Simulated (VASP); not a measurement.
# Li3Cu (I4/mmm) in VASP: notebook, part 3 of 3

VASP 6.6.1. The steps go on from the part before.

### 5 Relaxation of cell and atoms, LDA

This run uses another cell than the first one, of 14.71 Å³/atom.

Input file INCAR:

```
PREC = Accurate ; ENCUT = 750
EDIFF = 1E-7 ; ISMEAR = -1
SIGMA = 0.1 ; LREAL = False
LASPH = True ; NELM = 120
ALGO = Normal ; ISIF = 3
LWAVE = False ; LCHARG = False
GGA = CA ; IBRION = 2
NSW = 80 ; EDIFFG = -0.01
GGA_COMPAT = False ; NELMIN = 4
```

Input file KPOINTS:

```
Automatic mesh
0
Gamma
  7 7 7
```

Input file POSCAR:

```
Li3Cu
1.0
   -2.0233780000      2.0233780000      3.5922025000
    2.0233780000     -2.0233780000      3.5922025000
    2.0233780000      2.0233780000     -3.5922025000
Li Cu
3 1
Direct
    0.7500000000      0.2500000000      0.5000000000
    0.2500000000      0.7500000000      0.5000000000
    0.5000000000      0.5000000000      0.0000000000
    0.0000000000      0.0000000000      0.0000000000
```

Potentials or basis: VASP PAW LDA potentials, release 64 (Li_sv, Cu).

Launch:

```console
$ cat potpaw_LDA.64/Li_sv/POTCAR potpaw_LDA.64/Cu/POTCAR > POTCAR
$ mpirun -np 1 vasp_std > vasp.out
```

OUTCAR:

```text
PREC = Accurate
   ENCUT = 750
   EDIFF = 1E-7
   ISMEAR = -1
   LREAL = False
   LASPH = True
   NELM = 120
   ISIF = 3
   GGA = CA
   IBRION = 2
   NSW = 80
   EDIFFG = -0.01
   NELMIN = 4

 ion  position               nearest neighbor table
   1  0.750  0.250  0.500-
   2  0.250  0.750  0.500-
   3  0.500  0.500  0.000-
   4  0.000  0.000  0.000-

  LATTYP: Found a body centered tetragonal cell.
 ALAT       =     4.0467560000
 C/A-ratio  =     1.7753491933

  Lattice vectors:

 A1 = (  -2.0233780000,   2.0233780000,   3.5922025000)
 A2 = (   2.0233780000,  -2.0233780000,   3.5922025000)
 A3 = (   2.0233780000,   2.0233780000,  -3.5922025000)

Analysis of symmetry for initial positions (statically):
[... 277 lines left out ...]
      5      -0.1038      2.00000
      6      -0.0206      2.00000
      7      -0.0206      2.00000
      8       0.0680      2.00000
      9       0.1882      2.00000
     10       6.1395      0.00000
     11       6.9977      0.00000
     12       6.9977      0.00000
     13       7.7130      0.00000
     14       7.7130      0.00000
[... 377 lines left out ...]
      1     -42.2795      2.00000
      2     -41.9938      2.00000
      3     -41.9897      2.00000
      4      -0.3971      2.00000
      5      -0.0558      2.00000
      6       0.0102      2.00000
      7       0.1049      2.00000
      8       0.1485      2.00000
      9       0.4770      2.00000
     10       1.9803      1.99921
     11       2.3350      1.97311
     12       3.3701      0.00468
     13       7.6411      0.00000
     14       9.0675      0.00000

 [... further k-points ...]

------------------------ aborting loop because EDIFF is reached ----------------------------------------

  FORCE on cell =-STRESS in cart. coord.  units (eV):
  Direction    XX          YY          ZZ          XY          YZ          ZX
  --------------------------------------------------------------------------------------
  -------------------------------------------------------------------------------------
  Total        0.0280506      0.0280506     -0.0273416      0.0000000      0.0000000      0.0000000
  in kB        0.8210135      0.8210135     -0.8002631      0.0000000      0.0000000      0.0000000
  external PRESSURE =       0.2805880 kB  Pullay stress =       0.0000000 kB
[... 19 lines left out ...]
  FREE ENERGIE OF THE ION-ELECTRON SYSTEM (eV)
  ---------------------------------------------------
  free  energy   TOTEN  =       -10.7391770517 eV

  energy  without entropy=      -10.6941987032  energy(sigma->0) =      -10.71668788

 reached required accuracy - stopping structural energy minimisation
```

CONTCAR:

```text
Li3Cu
   1.00000000000000
    -1.9765368750306893    1.9765368750306893    3.5029341995539705
     1.9765368750306893   -1.9765368750306893    3.5029341995539705
     1.9765368750306893    1.9765368750306893   -3.5029341995539705
  Li              Cu
     3     1
Direct
     0.7500000000000000    0.2500000000000000    0.5000000000000000
     0.2500000000000000    0.7500000000000000    0.5000000000000000
     0.5000000000000000    0.5000000000000000    0.0000000000000000
     0.0000000000000000    0.0000000000000000    0.0000000000000000

  0.00000000E+00  0.00000000E+00  0.00000000E+00
  0.00000000E+00  0.00000000E+00  0.00000000E+00
  0.00000000E+00  0.00000000E+00  0.00000000E+00
  0.00000000E+00  0.00000000E+00  0.00000000E+00
```

Wall time 3.1 min (1 thread of Intel Xeon Platinum 8259CL at 2.50GHz (Skylake/Cascade Lake), shared host); peak memory 0.25 GiB.

What came out:

```yaml
Free_energy: -10.7392 eV
Relaxed_volume: 13.68 Å³/atom
Relaxed_cell: a = 4.482 Å, b = 4.482 Å, c = 4.482 Å, α = 127.66°, β = 127.66°, γ = 77.18°
Space_group_after_relaxing_to_0.1_Å: I4/mmm (No. 139)
Energy_gained_by_relaxing: 6.5 meV/atom
Ionic_steps: 3
Pressure_after_relaxing: 0.0 GPa
Band_gap_on_the_k_mesh: zero (bands 10 and 11 overlap by 3.91 eV)
```

Step by step:
```
step  energy change (eV)  largest force (eV/Å)  pressure (GPa)  volume (Å³)
   1              0.0000                0.0000           -2.04        58.83
   2             -0.0163                0.0000           -1.30        57.24
   3             -0.0260                0.0000            0.03        54.74
```

Final structure:
```yaml
crystal:
  lattice:
    - [-1.97654, 1.97654, 3.50293]
    - [1.97654, -1.97654, 3.50293]
    - [1.97654, 1.97654, -3.50293]
  atoms:
    - { symbol: Li, position: [0.75000, 0.25000, 0.50000] }
    - { symbol: Li, position: [0.25000, 0.75000, 0.50000] }
    - { symbol: Li, position: [0.50000, 0.50000, 0.00000] }
    - { symbol: Cu, position: [0.00000, 0.00000, 0.00000] }
```

### 6 Relaxation of cell and atoms, PBEsol+D3(BJ)

This run uses another cell than the first one, of 14.71 Å³/atom.

Input file INCAR:

```
SYSTEM = Li3Cu
PREC = Accurate
ENCUT = 750
EDIFF = 1E-7
ISMEAR = -1
SIGMA = 0.1
LREAL = .FALSE.
LASPH = .TRUE.
NELM = 120
ALGO = Normal
ISIF = 3
LWAVE = .FALSE.
LCHARG = .FALSE.
GGA = PS
IVDW = 12
IBRION = 2
NSW = 80
EDIFFG = -0.01
GGA_COMPAT = .FALSE.
NELMIN = 4
```

Input file KPOINTS:

```
regular mesh
0
G
  7 7 7
  0 0 0
```

POSCAR is that of step 5.

Potentials or basis: VASP PAW PBE potentials, release 64 (Li_sv, Cu).

Launch:

```console
$ cat potpaw_PBE.64/Li_sv/POTCAR potpaw_PBE.64/Cu/POTCAR > POTCAR
$ mpirun -np 1 vasp_std > vasp.out
```

OUTCAR:

```text
SYSTEM = Li3Cu
   PREC = Accurate
   ENCUT = 750
   EDIFF = 1E-7
   ISMEAR = -1
   LREAL = .FALSE.
   LASPH = .TRUE.
   NELM = 120
   ISIF = 3
   GGA = PS
   IVDW = 12
   IBRION = 2
   NSW = 80
   EDIFFG = -0.01
   NELMIN = 4
 IVDW          = 12

 ion  position               nearest neighbor table
   1  0.750  0.250  0.500-
   2  0.250  0.750  0.500-
   3  0.500  0.500  0.000-
   4  0.000  0.000  0.000-

  LATTYP: Found a body centered tetragonal cell.
 ALAT       =     4.0467560000
 C/A-ratio  =     1.7753491933

  Lattice vectors:

 A1 = (  -2.0233780000,   2.0233780000,   3.5922025000)
 A2 = (   2.0233780000,  -2.0233780000,   3.5922025000)
 A3 = (   2.0233780000,   2.0233780000,  -3.5922025000)

Analysis of symmetry for initial positions (statically):
=====================================================================
 Subroutine PRICEL returns:
 Original cell was already a primitive cell.

 Routine SETGRP: Setting up the symmetry group for a
 body centered tetragonal supercell.

 Subroutine GETGRP returns: Found 16 space group operations
 (whereof 16 operations were pure point group operations)
 out of a pool of 16 trial point group operations.

The static configuration has the point symmetry D_4h.

Analysis of symmetry for dynamics (positions and initial velocities):
=====================================================================
 Subroutine PRICEL returns:
 Original cell was already a primitive cell.

 Routine SETGRP: Setting up the symmetry group for a
 body centered tetragonal supercell.

 Subroutine GETGRP returns: Found 16 space group operations
 (whereof 16 operations were pure point group operations)
 out of a pool of 16 trial point group operations.

The dynamic configuration has the point symmetry D_4h.

 Subroutine INISYM returns: Found 16 space group operations
 (whereof 16 operations are pure point group operations),
 and found     1 'primitive' translations

----------------------------------------------------------------------------------------

                                     Primitive cell
[... 110 lines left out ...]
   ISMEAR =    -1;   SIGMA  =   0.10  broadening in eV -4-tet -1-fermi 0-gaus
   EFERMI_NEDOS =   21; number of points for ismear=-14 and -15
   IALGO  =     38    algorithm
   IMIX   =      4    mixing-type and parameters
     AMIX     =   0.40;   BMIX     =  1.00
     AMIX_MAG =   1.60;   BMIX_MAG =  1.00
  volume/ion in A,a.u.               =      14.71        99.25
  Fermi-wavevector in a.u.,A,eV,Ry     =   1.142597  2.159196 17.762796  1.305529
  Thomas-Fermi vector in A             =   2.279295
   LORBIT       =      0    0 simple, 1 ext, 2 COOP (PROOUT), +10 PAW based schemes
   GGA     = PS    functional components
   LHFCALC =     F    Hartree Fock is set to
   AEXX    =    0.0000 exact exchange contribution
   IVDW    =    12    specifies the selected vdW correction
   LEPSILON=     F    determine dielectric tensor
   LRPA    =     F    only Hartree local field effects (RPA)
 conjugate gradient relaxation of ions
 non-spin polarized calculation
  energy-cutoff  :      750.00
  volume of cell :       58.83
 maximum number of plane-waves:      2758
 NGX is ok and might be reduce to    42
   NGX = 21   NGY = 21   NGZ = 21

--------------------------------------- Ionic step        1  -------------------------------------------

 number of electron      19.9999994 magnetization

 Free energy of the ion-electron system (eV)
  ---------------------------------------------------
  ext. energy  EPLUGINS =         0.00000000
  ---------------------------------------------------
  free energy    TOTEN  =       -10.04219209 eV

  energy without entropy =       -9.99537332  energy(sigma->0) =      -10.01878270

------------------------ aborting loop because EDIFF is reached ----------------------------------------

 Edisp (eV)   -1.00491

 E8    (eV) :    -0.6482
[... 117 lines left out ...]
--------------------------------------- Ionic step        4  -------------------------------------------

 number of electron      20.0000005 magnetization

 Free energy of the ion-electron system (eV)
  ---------------------------------------------------
  ext. energy  EPLUGINS =         0.00000000
  ---------------------------------------------------
  free energy    TOTEN  =        -9.98894252 eV

  energy without entropy =       -9.94518423  energy(sigma->0) =       -9.96706338

 E-fermi :   2.9242     XC(G=0):  -9.1666

 val. band max:        2.9005535435   @ k =   0.4286   0.4286   0.0000
 cond. band min:       3.0149637723   @ k =  -0.2857  -0.2857   0.2857
 fundamental gap:      0.1144102288
 Fermi energy:         2.9241966135

 k-point     1 :       0.0000    0.0000    0.0000
  band No.  band energies     occupation
      1     -42.3425      2.00000
      2     -42.0674      2.00000
      3     -42.0340      2.00000
      4      -2.4538      2.00000
      5       0.0582      2.00000
      6       0.1494      2.00000
      7       0.1494      2.00000
      8       0.2387      2.00000
      9       0.3688      2.00000
     10       6.4122      0.00000
     11       7.2626      0.00000
     12       7.2626      0.00000
     13       7.9934      0.00000
     14       7.9934      0.00000
[... 377 lines left out ...]
      1     -42.3331      2.00000
      2     -42.0567      2.00000
      3     -42.0523      2.00000
      4      -0.2607      2.00000
      5       0.1083      2.00000
      6       0.1708      2.00000
      7       0.2823      2.00000
      8       0.3249      2.00000
      9       0.6598      2.00000
     10       2.1136      1.99940
     11       2.4780      1.97719
     12       3.5471      0.00393
     13       7.9404      0.00000
     14       9.3487      0.00000

 [... further k-points ...]

------------------------ aborting loop because EDIFF is reached ----------------------------------------

 Edisp (eV)   -1.11195

 E8    (eV) :    -0.7172
[... 27 lines left out ...]
  FREE ENERGIE OF THE ION-ELECTRON SYSTEM (eV)
  ---------------------------------------------------
  free  energy   TOTEN  =       -11.1008880774 eV

  energy  without entropy=      -11.0571297930  energy(sigma->0) =      -11.07900894

 reached required accuracy - stopping structural energy minimisation
```

Wall time 4.2 min (1 thread of Intel Xeon Platinum 8259CL at 2.50GHz (Skylake/Cascade Lake), shared host); peak memory 0.31 GiB.

What came out:

```yaml
Free_energy: -11.1009 eV
Relaxed_volume: 13.31 Å³/atom
Relaxed_cell: a = 4.440 Å, b = 4.440 Å, c = 4.440 Å, α = 127.66°, β = 127.66°, γ = 77.18°
Space_group_after_relaxing_to_0.1_Å: I4/mmm (No. 139)
Energy_gained_by_relaxing: 13.4 meV/atom
Ionic_steps: 4
Pressure_after_relaxing: 0.0 GPa
Band_gap_on_the_k_mesh: zero (bands 10 and 11 overlap by 4.04 eV)
Dispersion_energy_per_atom: -0.278 eV
```

Stress tensor (GPa, compression positive):
```
 0.07  0.00  0.00
 0.00  0.07  0.00
 0.00  0.00 -0.11
```

Step by step:
```
step  energy change (eV)  largest force (eV/Å)  pressure (GPa)  volume (Å³)
   1              0.0000                0.0000           -2.86        58.83
   2             -0.0330                0.0000           -1.92        56.62
   3             -0.0537                0.0000            0.11        53.07
   4             -0.0538                0.0000            0.01        53.26
```

Final structure:
```yaml
crystal:
  lattice:
    - [-1.95858, 1.95858, 3.47071]
    - [1.95858, -1.95858, 3.47071]
    - [1.95858, 1.95858, -3.47071]
  atoms:
    - { symbol: Li, position: [0.75000, 0.25000, 0.50000] }
    - { symbol: Li, position: [0.25000, 0.75000, 0.50000] }
    - { symbol: Li, position: [0.50000, 0.50000, 0.00000] }
    - { symbol: Cu, position: [0.00000, 0.00000, 0.00000] }
```

Caveat: the PAW data sets were made with another functional, which shifts forces and pressure a little.

### 7 Relaxation of cell and atoms, PBEsol

This run uses another cell than the first one, of 14.71 Å³/atom.

Input file INCAR:

```
SYSTEM = Li3Cu
PREC = Accurate ; ENCUT = 750
EDIFF = 1E-7 ; ISMEAR = -1
SIGMA = 0.1 ; LREAL = .FALSE.
LASPH = .TRUE. ; NELM = 120
ALGO = Normal ; ISIF = 3
LWAVE = .FALSE. ; LCHARG = .FALSE.
GGA = PS ; IBRION = 2
NSW = 80 ; EDIFFG = -0.01
GGA_COMPAT = .FALSE. ; NELMIN = 4
```

Input file KPOINTS:

```
Automatic mesh
0
G
  7 7 7
  0 0 0
```

POSCAR is that of step 6.

Potentials or basis: VASP PAW PBE potentials, release 64 (Li_sv, Cu).

Launch:

```console
$ cat potpaw_PBE.64/Li_sv/POTCAR potpaw_PBE.64/Cu/POTCAR > POTCAR
$ mpirun -np 1 vasp_std > vasp.out
```

OUTCAR:

```text
SYSTEM = Li3Cu
   PREC = Accurate
   ENCUT = 750
   EDIFF = 1E-7
   ISMEAR = -1
   LREAL = .FALSE.
   LASPH = .TRUE.
   NELM = 120
   ISIF = 3
   GGA = PS
   IBRION = 2
   NSW = 80
   EDIFFG = -0.01
   NELMIN = 4

 ion  position               nearest neighbor table
   1  0.750  0.250  0.500-
   2  0.250  0.750  0.500-
   3  0.500  0.500  0.000-
   4  0.000  0.000  0.000-

  LATTYP: Found a body centered tetragonal cell.
 ALAT       =     4.0467560000
 C/A-ratio  =     1.7753491933

  Lattice vectors:

 A1 = (  -2.0233780000,   2.0233780000,   3.5922025000)
 A2 = (   2.0233780000,  -2.0233780000,   3.5922025000)
 A3 = (   2.0233780000,   2.0233780000,  -3.5922025000)

Analysis of symmetry for initial positions (statically):
=====================================================================
 Subroutine PRICEL returns:
 Original cell was already a primitive cell.

 Routine SETGRP: Setting up the symmetry group for a
 body centered tetragonal supercell.

 Subroutine GETGRP returns: Found 16 space group operations
 (whereof 16 operations were pure point group operations)
 out of a pool of 16 trial point group operations.

The static configuration has the point symmetry D_4h.

[... 239 lines left out ...]
--------------------------------------- Ionic step        3  -------------------------------------------

 number of electron      19.9999994 magnetization

 Free energy of the ion-electron system (eV)
  ---------------------------------------------------
  ext. energy  EPLUGINS =         0.00000000
  ---------------------------------------------------
  free energy    TOTEN  =       -10.04230828 eV

  energy without entropy =       -9.99578213  energy(sigma->0) =      -10.01904520

 E-fermi :   2.4356     XC(G=0):  -8.8202

 val. band max:        2.4067249043   @ k =  -0.4286   0.4286   0.0000
 cond. band min:       2.4469455699   @ k =  -0.4286   0.4286   0.0000
 fundamental gap:      0.0402206655
 Fermi energy:         2.4355866997

 k-point     1 :       0.0000    0.0000    0.0000
  band No.  band energies     occupation
      1     -42.9967      2.00000
      2     -42.7217      2.00000
      3     -42.6967      2.00000
      4      -2.7239      2.00000
      5      -0.2416      2.00000
      6      -0.1664      2.00000
      7      -0.1664      2.00000
      8      -0.0885      2.00000
      9       0.0221      2.00000
     10       5.7604      0.00000
     11       6.5412      0.00000
     12       6.5412      0.00000
     13       7.2196      0.00000
     14       7.2196      0.00000
[... 377 lines left out ...]
      1     -42.9919      2.00000
      2     -42.7126      2.00000
      3     -42.7095      2.00000
      4      -0.5617      2.00000
      5      -0.2130      2.00000
      6      -0.1532      2.00000
      7      -0.0528      2.00000
      8      -0.0163      2.00000
      9       0.2622      2.00000
     10       1.6633      1.99912
     11       2.0358      1.96396
     12       3.0031      0.00684
     13       7.0330      0.00000
     14       8.3762      0.00000

 [... further k-points ...]

------------------------ aborting loop because EDIFF is reached ----------------------------------------

  FORCE on cell =-STRESS in cart. coord.  units (eV):
  Direction    XX          YY          ZZ          XY          YZ          ZX
  --------------------------------------------------------------------------------------
  -------------------------------------------------------------------------------------
  Total        0.0327675      0.0327675     -0.0214061      0.0000000      0.0000000      0.0000000
  in kB        0.8957789      0.8957789     -0.5851874      0.0000000      0.0000000      0.0000000
  external PRESSURE =       0.4021235 kB  Pullay stress =       0.0000000 kB
[... 19 lines left out ...]
  FREE ENERGIE OF THE ION-ELECTRON SYSTEM (eV)
  ---------------------------------------------------
  free  energy   TOTEN  =       -10.0423082814 eV

  energy  without entropy=       -9.9957821274  energy(sigma->0) =      -10.01904520

 reached required accuracy - stopping structural energy minimisation
```

CONTCAR:

```text
Li3Cu
   1.00000000000000
    -2.0226242447824534    2.0226242447824534    3.5814845159985054
     2.0226242447824534   -2.0226242447824534    3.5814845159985054
     2.0226242447824534    2.0226242447824534   -3.5814845159985054
  Li              Cu
     3     1
Direct
     0.7500000000000000    0.2500000000000000    0.5000000000000000
     0.2500000000000000    0.7500000000000000    0.5000000000000000
     0.5000000000000000    0.5000000000000000    0.0000000000000000
     0.0000000000000000    0.0000000000000000    0.0000000000000000

  0.00000000E+00  0.00000000E+00  0.00000000E+00
  0.00000000E+00  0.00000000E+00  0.00000000E+00
  0.00000000E+00  0.00000000E+00  0.00000000E+00
  0.00000000E+00  0.00000000E+00  0.00000000E+00
```

Run time: 3 min. Hardware: 1 thread of Intel Xeon Platinum 8259CL at 2.50GHz (Skylake/Cascade Lake), shared host; peak memory 0.29 GiB.

Results:

* Free energy: -10.0423 eV
* Relaxed volume: 14.65 Å³/atom
* Relaxed cell: a = 4.584 Å, b = 4.584 Å, c = 4.584 Å, α = 127.63°, β = 127.63°, γ = 77.23°
* Space group after relaxing (to 0.1 Å): I4/mmm (No. 139)
* Energy gained by relaxing: 0.0 meV/atom
* Ionic steps: 3
* Pressure after relaxing: 0.0 GPa
* Band gap on the k mesh: zero (bands 10 and 11 overlap by 3.87 eV)

Stress tensor (GPa, compression positive):
```
 0.09  0.00  0.00
 0.00  0.09  0.00
 0.00  0.00 -0.06
```

Step by step:
```tsv
step	energy change (eV)	largest force (eV/Å)	pressure (GPa)	volume (Å³)
1	0.0000	0.0000	-0.07	58.83
2	0.0000	0.0000	-0.04	58.77
3	-0.0001	0.0000	0.04	58.61
```

Final structure:
```
Li Cu
1.0
    -2.02262    2.02262    3.58148
     2.02262   -2.02262    3.58148
     2.02262    2.02262   -3.58148
Li Cu
3 1
Direct
  0.75000 0.25000 0.50000
  0.25000 0.75000 0.50000
  0.50000 0.50000 0.00000
  0.00000 0.00000 0.00000
```

Caveat: the PAW data sets were made with another functional, which shifts forces and pressure a little.

### 8 The runs side by side

```tsv
task	level	potentials or basis	cell	gap on the mesh (eV)	pressure (GPa)	relaxed volume (Å³/atom)
single point	PBEsol+D3(BJ)	VASP PAW PBE potentials, release 64 (Li_sv, Cu)	a = 4.386 Å, angles 126.1, 126.1, 79.7°, 4 atoms	none	-0.1	-
single point	LDA	VASP PAW LDA potentials, release 64 (Li_sv, Cu)	a = 4.434 Å, angles 126.2, 126.2, 79.6°, 4 atoms	none	-0.1	-
single point	PBEsol	VASP PAW PBE potentials, release 64 (Li_sv, Cu)	a = 4.531 Å, angles 126.0, 126.0, 79.8°, 4 atoms	none	-0.2	-
relaxation of cell and atoms	LDA	VASP PAW LDA potentials, release 64 (Li_sv, Cu)	relaxed from a = 4.593 Å, angles 127.7, 127.7, 77.1°, 4 atoms	none	0.0	13.68
relaxation of cell and atoms	PBEsol+D3(BJ)	VASP PAW PBE potentials, release 64 (Li_sv, Cu)	relaxed from a = 4.593 Å, angles 127.7, 127.7, 77.1°, 4 atoms	none	0.0	13.31
relaxation of cell and atoms	PBEsol	VASP PAW PBE potentials, release 64 (Li_sv, Cu)	relaxed from a = 4.593 Å, angles 127.7, 127.7, 77.1°, 4 atoms	none	0.0	14.65
```

Alike in all rows: no spin polarisation; k mesh 7 × 7 × 7; cutoff (eV) 750; smearing fermi-dirac 0.1 eV.

Caveats: the PAW data sets were made with another functional, which shifts forces and pressure a little (at least some runs).

Total energies depend on the potentials used, so only differences within one code and one set of settings carry meaning.
